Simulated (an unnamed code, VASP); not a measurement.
**B2O3 (glassy B2O3): VASP beside the unnamed code**

Wanted: the spread between two codes on one cell, functional and k mesh. The cell is taken from a series of runs on this material, whose earlier steps may have relaxed, scaled, displaced or heated it; both programs get it as it stands.

Main program and level: unnamed code; plane waves, with VASP 6.6.1 beside it; PBE.

### 1. Set-up

The cell holds 150 atoms: 60 B and 90 O. Its edges and angles: a = 11.375 Å, b = 12.170 Å, c = 12.471 Å, α = 90.6°, β = 91.5°, γ = 89.4°. As first built, before any earlier steps moved the atoms or strained the cell (in the runner's words): 150 atoms (60 B, 90 O) placed at random at 1.93 g/cm^3, melted at 3000 K for 20 ps at fixed volume with the Buckingham and Coulomb pair potential of Guillot and Sator (Geochim. Cosmochim. Acta 71, 1249 (2007)) with the boron terms of Wang et al. (J. Non-Cryst. Solids 498, 294 (2018)). Quenched from 3000 K to 300 K at 100 K/ps and fixed volume, held 10 ps at zero pressure.

### 2. VASP: single point, PBE

A single point takes one fixed geometry, so differences don't come from the geometry; what else differs is listed under the comparison.

Lines of VASP's logs that name or quote its potential files are left out.

File INCAR:

```
SYSTEM = B2O3
PREC = Accurate
ENCUT = 600
EDIFF = 1E-06
NELM = 120
ISMEAR = 0
SIGMA = 0.01
LREAL = Auto
ALGO = Normal
GGA = PE
NBANDS = 465
LORBIT = 11
LWAVE = .FALSE.
LCHARG = .FALSE.
ISIF = 2
LASPH = .TRUE.
GGA_COMPAT = .FALSE.
EFERMI = MIDGAP
```

File POSCAR:

```
B2O3
1.0
   11.3735800000      0.0613400000     -0.1555800000
    0.0613400000     12.1699100000     -0.0678700000
   -0.1555800000     -0.0678700000     12.4695300000
B O
60 90
Direct
    0.3648200000      0.3278600000      0.6310800000
    0.3865600000      0.7019100000      0.9521600000
    0.5129400000      0.9379200000      0.5586200000
    0.4541200000      0.9856400000      0.9979200000
    0.2750700000      0.6456200000      0.6139900000
    0.2826100000      0.8846300000      0.9082600000
    0.9549700000      0.5245900000      0.9948000000
    0.8999400000      0.5954900000      0.5090900000
    0.2519100000      0.6598700000      0.3428500000
    0.8986400000      0.9965500000      0.1741300000
    0.9879500000      0.9566600000      0.6761400000
    0.9606300000      0.1375800000      0.7789700000
    0.6291300000      0.0942100000      0.9263300000
    0.7141100000      0.4265900000      0.3439700000
    0.7378500000      0.5718200000      0.0250500000
    0.6796700000      0.7431000000      0.4716300000
    0.0840600000      0.5032400000      0.1622800000
    0.7201200000      0.7703900000      0.0807900000
    0.9078600000      0.3292200000      0.2796300000
    0.7626800000      0.4392300000      0.5360100000
    0.7075700000      0.0983500000      0.1182100000
    0.7737500000      0.7497500000      0.2731200000
    0.1599600000      0.1556800000      0.1047900000
    0.4618700000      0.3426600000      0.9657100000
    0.5425100000      0.1490700000      0.2535700000
    0.9729200000      0.7733600000      0.8747700000
    0.7438900000      0.2363300000      0.5963800000
    0.5984100000      0.1449600000      0.7328500000
    0.4313500000      0.8795600000      0.1648100000
    0.3703200000      0.2627300000      0.3169900000
[... 114 atom lines left out ...]
    0.2311000000      0.0737600000      0.1460200000
    0.0194800000      0.5504200000      0.2411700000
    0.1366800000      0.2259100000      0.4544400000
    0.7372700000      0.8103100000      0.1836500000
    0.5980400000      0.9604000000      0.4853300000
    0.3261800000      0.1816900000      0.3785600000
```

File KPOINTS:

```
Automatic mesh
0
Gamma
1 1 1
0 0 0
```

PAW data sets: B and O (PBE family, release 64).

The run is started by

```bash
export OMP_NUM_THREADS=3
mpirun -np 1 vasp_gam
```

Numbers of over 12 decimals in the logs are rounded to 6 here.

The log of the run:

```text
[banner, memory and clock lines left out]
running    1 mpi-ranks, on    1 nodes
[...]
Offloading initialized ...    1 GPUs detected
[...]
LDA part: xc-table for (Slater+PW92), standard interpolation
 POSCAR, INCAR and KPOINTS ok, starting setup
[...]
entering main loop
       N       E                     dE             d eps       ncg     rms          rms(c)
DAV:   1     0.727642218987E+04    0.72764E+04   -0.47111E+05   938   0.172E+03
DAV:   2    -0.667354479749E+03   -0.79438E+04   -0.76074E+04  1131   0.416E+02
DAV:   3    -0.129966421501E+04   -0.63231E+03   -0.62625E+03  1068   0.122E+02
DAV:   4    -0.131211440264E+04   -0.12450E+02   -0.12401E+02  1068   0.184E+01
[...]
DAV:  16    -0.119852369354E+04    0.46981E-05   -0.81644E-05  1068   0.219E-02    0.109E-02
DAV:  17    -0.119852369087E+04    0.26666E-05   -0.84645E-06  1068   0.109E-02    0.431E-03
DAV:  18    -0.119852369070E+04    0.17146E-06   -0.37377E-06   948   0.601E-03
   1 F= -.11985237E+04 E0= -.11985237E+04  d E =0.000000E+00
```

From OUTCAR (step 2):

```text
  FREE ENERGIE OF THE ION-ELECTRON SYSTEM (eV)
  ---------------------------------------------------
  free  energy   TOTEN  =     -1198.5236906990 eV

  energy  without entropy=    -1198.5236906990  energy(sigma->0) =    -1198.52369070
```

The run ends at a pressure of -0.14 GPa, with forces up to 0.10 eV/Å.

### 3. The unnamed code: single point, PBE

The unnamed code runs on its default PAW (the set named soft_2) files.

The same cell, functional and mesh now go to the unnamed code, which takes its cutoff from its data sets.

File input.yaml:

```yaml
crystal:
  lattice:
    - [11.37358, 0.06134, -0.15558]
    - [0.06134, 12.16991, -0.06787]
    - [-0.15558, -0.06787, 12.46953]
  atoms:
    - { symbol: B, position: [0.36482, 0.32786, 0.63108] }
    - { symbol: B, position: [0.38656, 0.70191, 0.95216] }
    - { symbol: B, position: [0.51294, 0.93792, 0.55862] }
    - { symbol: B, position: [0.45412, 0.98564, 0.99792] }
    - { symbol: B, position: [0.27507, 0.64562, 0.61399] }
    - { symbol: B, position: [0.28261, 0.88463, 0.90826] }
    - { symbol: B, position: [0.95497, 0.52459, 0.9948] }
    - { symbol: B, position: [0.89994, 0.59549, 0.50909] }
    - { symbol: B, position: [0.25191, 0.65987, 0.34285] }
    - { symbol: B, position: [0.89864, 0.99655, 0.17413] }
    - { symbol: B, position: [0.98795, 0.95666, 0.67614] }
    - { symbol: B, position: [0.96063, 0.13758, 0.77897] }
    - { symbol: B, position: [0.62913, 0.09421, 0.92633] }
    - { symbol: B, position: [0.71411, 0.42659, 0.34397] }
    - { symbol: B, position: [0.73785, 0.57182, 0.02505] }
    - { symbol: B, position: [0.67967, 0.7431, 0.47163] }
    - { symbol: B, position: [0.08406, 0.50324, 0.16228] }
    - { symbol: B, position: [0.72012, 0.77039, 0.08079] }
    - { symbol: B, position: [0.90786, 0.32922, 0.27963] }
    - { symbol: B, position: [0.76268, 0.43923, 0.53601] }
    - { symbol: B, position: [0.70757, 0.09835, 0.11821] }
    - { symbol: B, position: [0.77375, 0.74975, 0.27312] }
    - { symbol: B, position: [0.15996, 0.15568, 0.10479] }
    - { symbol: B, position: [0.46187, 0.34266, 0.96571] }
    - { symbol: B, position: [0.54251, 0.14907, 0.25357] }
    - { symbol: B, position: [0.97292, 0.77336, 0.87477] }
    - { symbol: B, position: [0.74389, 0.23633, 0.59638] }
    - { symbol: B, position: [0.59841, 0.14496, 0.73285] }
    - { symbol: B, position: [0.43135, 0.87956, 0.16481] }
    - { symbol: B, position: [0.37032, 0.26273, 0.31699] }
[... 114 atom lines left out ...]
    - { symbol: O, position: [0.2311, 0.07376, 0.14602] }
    - { symbol: O, position: [0.01948, 0.55042, 0.24117] }
    - { symbol: O, position: [0.13668, 0.22591, 0.45444] }
    - { symbol: O, position: [0.73727, 0.81031, 0.18365] }
    - { symbol: O, position: [0.59804, 0.9604, 0.48533] }
    - { symbol: O, position: [0.32618, 0.18169, 0.37856] }
kpoints:
  mp_grid: { grid: [1, 1, 1] }
hamiltonian:
  xc: pbe
scf:
  occupations: { method: fixed }
output:
  forces: true
  stress: true
  populations: intrinsic
  dos:
    method: { smearing: { sigma: 0.1 } }
    de: 0.1
    projected: { site_lists: { B: [B], O: [O] } }
  eigenvalues: true
  write_density: true
  write_potential: true
  volumetric_format: npy
```

The run is started by

```bash
dft run input.yaml --threads 4 --pin off --max-ram 8192MiB --backend cpu --events-out ev --progress --plain --runs-dir out
```

The log of the run:

```text
Engine: dft, x86_64-unknown-linux-gnu
Pseudopotentials: kind: paw
Pseudopotential: B, paw, valence charge 3, recommended cutoff 420 eV (normal), B.paw
Pseudopotential: O, paw, valence charge 6, recommended cutoff 420 eV (normal), O.paw
Functional definition: PBE
  parameter kappa = 0.804
  parameter beta = 0.066725
  exchange = pbe_x(kappa = kappa, mu = beta*pi^2/3)
  correlation = pbe_c(beta = beta)
Crystal: 150 atoms, lattice volume = 1725.583 Å³
Basis set: ecut = 420 eV, 33687 PW (Γ), exchange–correlation on 160×180×180 points (8 copies of the dense FFT grid, shifted against one another)
Bands: 510, of which v1, the nominal top of the filled ones, is band 360 counted from 1 (359 counted from 0)
Symmetry: 1 space group operations
Space group: P1 (ITA 1), of the structure as read, at distance tolerance 1.2e-4 Å
k-points: 1
Non-local potential: B, projectors of the file, l = 0: 2, l = 1: 2, l = 2: 1
Non-local potential: O, projectors of the file, l = 0: 2, l = 1: 2, l = 2: 1
PAW form: soft (Blöchl's): semilocal exchange-correlation on the pseudo side does not see the compensation charge
PAW one-centre angular grid: B, 110 points (default); XC on 64 Gauss nodes
PAW one-centre angular grid: O, 110 points (default); XC on 64 Gauss nodes
Initial density: superposition of atomic densities (neutral atoms: chi_scale 0, normalization atom), corrected by the library's trained network
Initial wavefunctions: pseudopotential atomic-orbital guess
Functional: x = pbe(κ = 0.804, μ = 0.219515), c = pbe(β = 0.066725)
SCF iter   1: F=—  HF=-60549.622049 eV  |F-HF|=—  |Δ(HF+E_count)|=         —  Δρ=3.66e-3  dr2=1.96e-1  ethr=1.77e-3  ⟨swp⟩=5.0  Hψ=1752  notcnv=0  defer=146
preconditioner: auto → Resta (q_TF=auto, 2.358 Å⁻¹)  ε∞=3.0  [insulator: Δε(μ)=5.599 eV  Ē_g=17.144 eV  n_scr=394 (ndim 8)  ℏωp=24.0 eV  f_vac=0.191  ε∞_Penn≈3.0]
SCF iter   2: F=—  HF=-60549.640955 eV  |F-HF|=—  |Δ(HF+E_count)|=   1.89e-2  Δρ=1.72e-3  dr2=3.52e-2  ethr=2.72e-5  ⟨swp⟩=3.0  Hψ=951  notcnv=0  defer=148
SCF iter   3: F=—  HF=-60549.652358 eV  |F-HF|=—  |Δ(HF+E_count)|=   1.14e-2  Δρ=6.16e-4  dr2=7.28e-3  ethr=4.89e-6  ⟨swp⟩=4.0  Hψ=633  notcnv=0  defer=148
SCF iter   4: F=—  HF=-60549.652924 eV  |F-HF|=—  |Δ(HF+E_count)|=   5.66e-4  Δρ=1.67e-4  dr2=5.48e-4  ethr=1.01e-6  ⟨swp⟩=3.0  Hψ=638  notcnv=0  defer=148
SCF iter   5: F=—  HF=-60549.653008 eV  |F-HF|=—  |Δ(HF+E_count)|=   8.47e-5  Δρ=9.12e-5  dr2=1.16e-4  ethr=7.61e-8  ⟨swp⟩=2.0  Hψ=663  notcnv=0  defer=148
SCF iter   6: F=—  HF=-60549.653036 eV  |F-HF|=—  |Δ(HF+E_count)|=   2.78e-5  Δρ=2.38e-5  dr2=8.46e-6  ethr=1.62e-8  ⟨swp⟩=2.0  Hψ=673  notcnv=0  defer=148
SCF iter   7: F=—  HF=-60549.655884 eV  |F-HF|=—  |Δ(HF+E_count)|=   2.85e-3  Δρ=8.26e-6  dr2=1.01e-6  ethr=1.17e-9  ⟨swp⟩=2.0  Hψ=870  notcnv=0  defer=148
SCF iter   8: F=—  HF=-60549.655884 eV  |F-HF|=—  |Δ(HF+E_count)|=   3.35e-7  Δρ=4.04e-6  dr2=2.12e-7  ethr=1.41e-10  ⟨swp⟩=2.0  Hψ=720  notcnv=0  defer=148
SCF iter   9: F=-60549.655884 eV  HF=-60549.655884 eV  |F-HF|=1.31e-8  |Δ(HF+E_count)|=   3.08e-8  Δρ=8.51e-7  dr2=1.29e-8  ethr=1.39e-11  ⟨swp⟩=23.0  Hψ=4800  notcnv=0
SCF 1 converged in 9 iterations: F = -60549.655884 eV  dr2 = 1.29e-8
  greatest PAW one-centre occupation: 0.866 electrons in one spin orbital (limit 2), on the O atom at site 60 (counted from 0), in its partial waves of l = 0
SCF converged after 9 iterations
Free energy (F): -60549.655884 eV
Harris-Foulkes:  -60549.655884 eV  (|F-HF|=1.31e-8)
Internal energy: -60549.655884 eV  (E = F + TS)
E sigma→0 (E₀):  -60549.655884 eV
Fermi energy:    1.077346 eV
--- Per-component energies (eV) ---
  E_band       = -4668.927612
  E_kinetic    = 18806.100153
  E_local      = -52272.806808  (includes V_loc(G=0)·N_el)
  E_nonlocal   = 5054.645873
  E_hartree    = 18937.845554
  E_xc         = -8481.821647
  E_vxc        = -10642.469643  (∫ρ·V_xc dr)
  E_paw        = -19041.926703  (= ΣΔE_a)
  E_vpaw       = -3490.324622  (= ΣTr[D̂ρ^β])
  E_aug_tail   = 0.232088  (compensation charges beyond the density's cutoff)
  E_ewald      = -23551.924393
  E_smearing   = -0.000000  (= −TS)
  E_closure    = -0.000000  (closes the sum)
  Σ components = -60549.655884   (vs F -60549.655884, Δ=0.00e0)
--- Forces (eV/Å), atoms counted from 1 ---
  atom   1  B     -0.00264242    -0.00302844    -0.00107524
  atom   2  B     -0.00395445     0.00068508     0.00085572
  atom   3  B      0.00469575    -0.00038192    -0.00445698
  atom   4  B     -0.00047168    -0.00213063    -0.00062260
  atom   5  B      0.00218835     0.00269283    -0.00222698
  atom   6  B     -0.00030849    -0.00461164    -0.00043457
  atom   7  B     -0.01304530     0.00521560     0.00729140
  atom   8  B      0.00241877    -0.00001206    -0.00376980
  atom   9  B      0.00230648    -0.00133483    -0.00256922
  atom  10  B      0.00121590     0.00047373    -0.00185475
[...]
atom 150  O     -0.00229626     0.00153347     0.00223619
  max |Σ_I F_I| component: 1.89e-5 eV/Å
--- Stress (GPa, compression-positive) ---
       -0.008763       0.005046      -0.006730
        0.005042       0.005612      -0.006918
       -0.006723      -0.006899       0.020457
  P = ⅓ Tr σ = 0.0058 GPa (0.058 kbar)
--- Band table (eV) ---
  k-point 0: bands = [... 356 lower, 0.8802, 0.9113, 0.9535, 1.0773, 6.7092, 6.8416, 6.8763, 6.9403, ... 146 higher]
--- intrinsic populations: 150 sites ---
  site symbol       q [e]
     0      B      2.3498
     1      B      2.3473
     2      B      2.3455
     3      B      2.3566
     4      B      2.3632
     5      B      2.3443
     6      B      2.3614
     7      B      2.3421
     8      B      2.3475
     9      B      2.3540
    10      B      2.3409
    11      B      2.3384
    12      B      2.3422
    13      B      2.3633
    14      B      2.3635
    15      B      2.3689
    16      B      2.3545
    17      B      2.3415
    18      B      2.3507
    19      B      2.3176
    20      B      2.3424
    21      B      2.3520
    22      B      2.3410
    23      B      2.3219
[...]
142      O      6.4132
   143      O      6.4396
   144      O      6.4405
   145      O      6.4237
   146      O      6.4203
   147      O      6.4424
   148      O      6.4516
   149      O      6.4463
  spilling = -0.000000 (of n_electrons = 720.000000)
```

Run time: 13 s. Hardware: 4 threads of AMD EPYC 9R45 (Zen 5), shared host; peak memory 2.5 GiB.

In the SCF lines HF is the Harris–Foulkes energy and dr2 the Hartree energy of the density residual, in eV; the loop may stop once dr2 is under the threshold and the program's other checks hold. Hψ counts applications of the Hamiltonian.

### 4. Side by side

Known differences besides the potentials themselves: fixed occupations in the unnamed code, narrow Gaussian smearing in VASP; the cutoff is 420 eV in the unnamed code and 600 eV in VASP (PREC = Accurate, projectors in real space). Total energies have different zeros and are not compared.

Compared:

| quantity | unnamed code | VASP | difference |
| --- | --- | --- | --- |
| pressure (GPa) | 0.01 | -0.14 | +0.15 |
| gap on the k mesh (eV) | 5.632 | 5.600 | +0.032 |

Forces on 7 of the 150 atoms, those with the largest forces and the largest differences (eV/Å; atoms numbered as in POSCAR):

| atom | unnamed code x, y, z | VASP x, y, z |
| --- | --- | --- |
| B6 | 0.000, -0.005, 0.000 | -0.073, -0.019, 0.008 |
| B11 | 0.000, -0.001, -0.002 | -0.049, -0.045, -0.053 |
| B20 | 0.003, 0.001, 0.005 | -0.021, -0.003, 0.093 |
| B36 | -0.003, 0.002, 0.001 | -0.008, 0.077, -0.041 |
| B41 | 0.000, 0.004, 0.002 | 0.016, 0.081, 0.058 |
| B51 | 0.005, 0.002, -0.004 | 0.036, -0.065, 0.021 |
| B53 | 0.005, -0.003, -0.003 | 0.029, 0.062, -0.066 |

The forces differ by 23 meV/Å r.m.s., where the r.m.s. force is 0.003 eV/Å in the unnamed code and 0.023 eV/Å in VASP: the atoms lie near their places of rest in the unnamed code, so a percentage would say little (all taken over all components). A gap on the mesh is an upper bound, since the band edges may lie between its points.

### 5. Summary of results

| Item | Value |
| --- | --- |
| r.m.s. force difference (single point, PBE) | 23 meV/Å |

The r.m.s. force difference is 23 meV/Å (single point, PBE), beyond the 12 meV/Å picked in this series as the mark of a large difference. What causes the difference of the single point, PBE pair stays open here. Such differences can come from data sets, numerical settings and the points named under the comparisons, not from the functional's error against experiment.

[Lines on the potential files, build, host, timing and source positions are cut from VASP's logs without a mark.]

[Logs are printed without paths, hosts, clocks, repeated set-up lines and the standing remarks that a program may print on its own settings, such as how far it seeks lower states.]

[Hosts, paths, dates, database ids (printed as entryN), source tags and the programs' standing remarks are cut or masked in the printed files.]

[VASP runs that did not converge can be left out without a line of their own.]
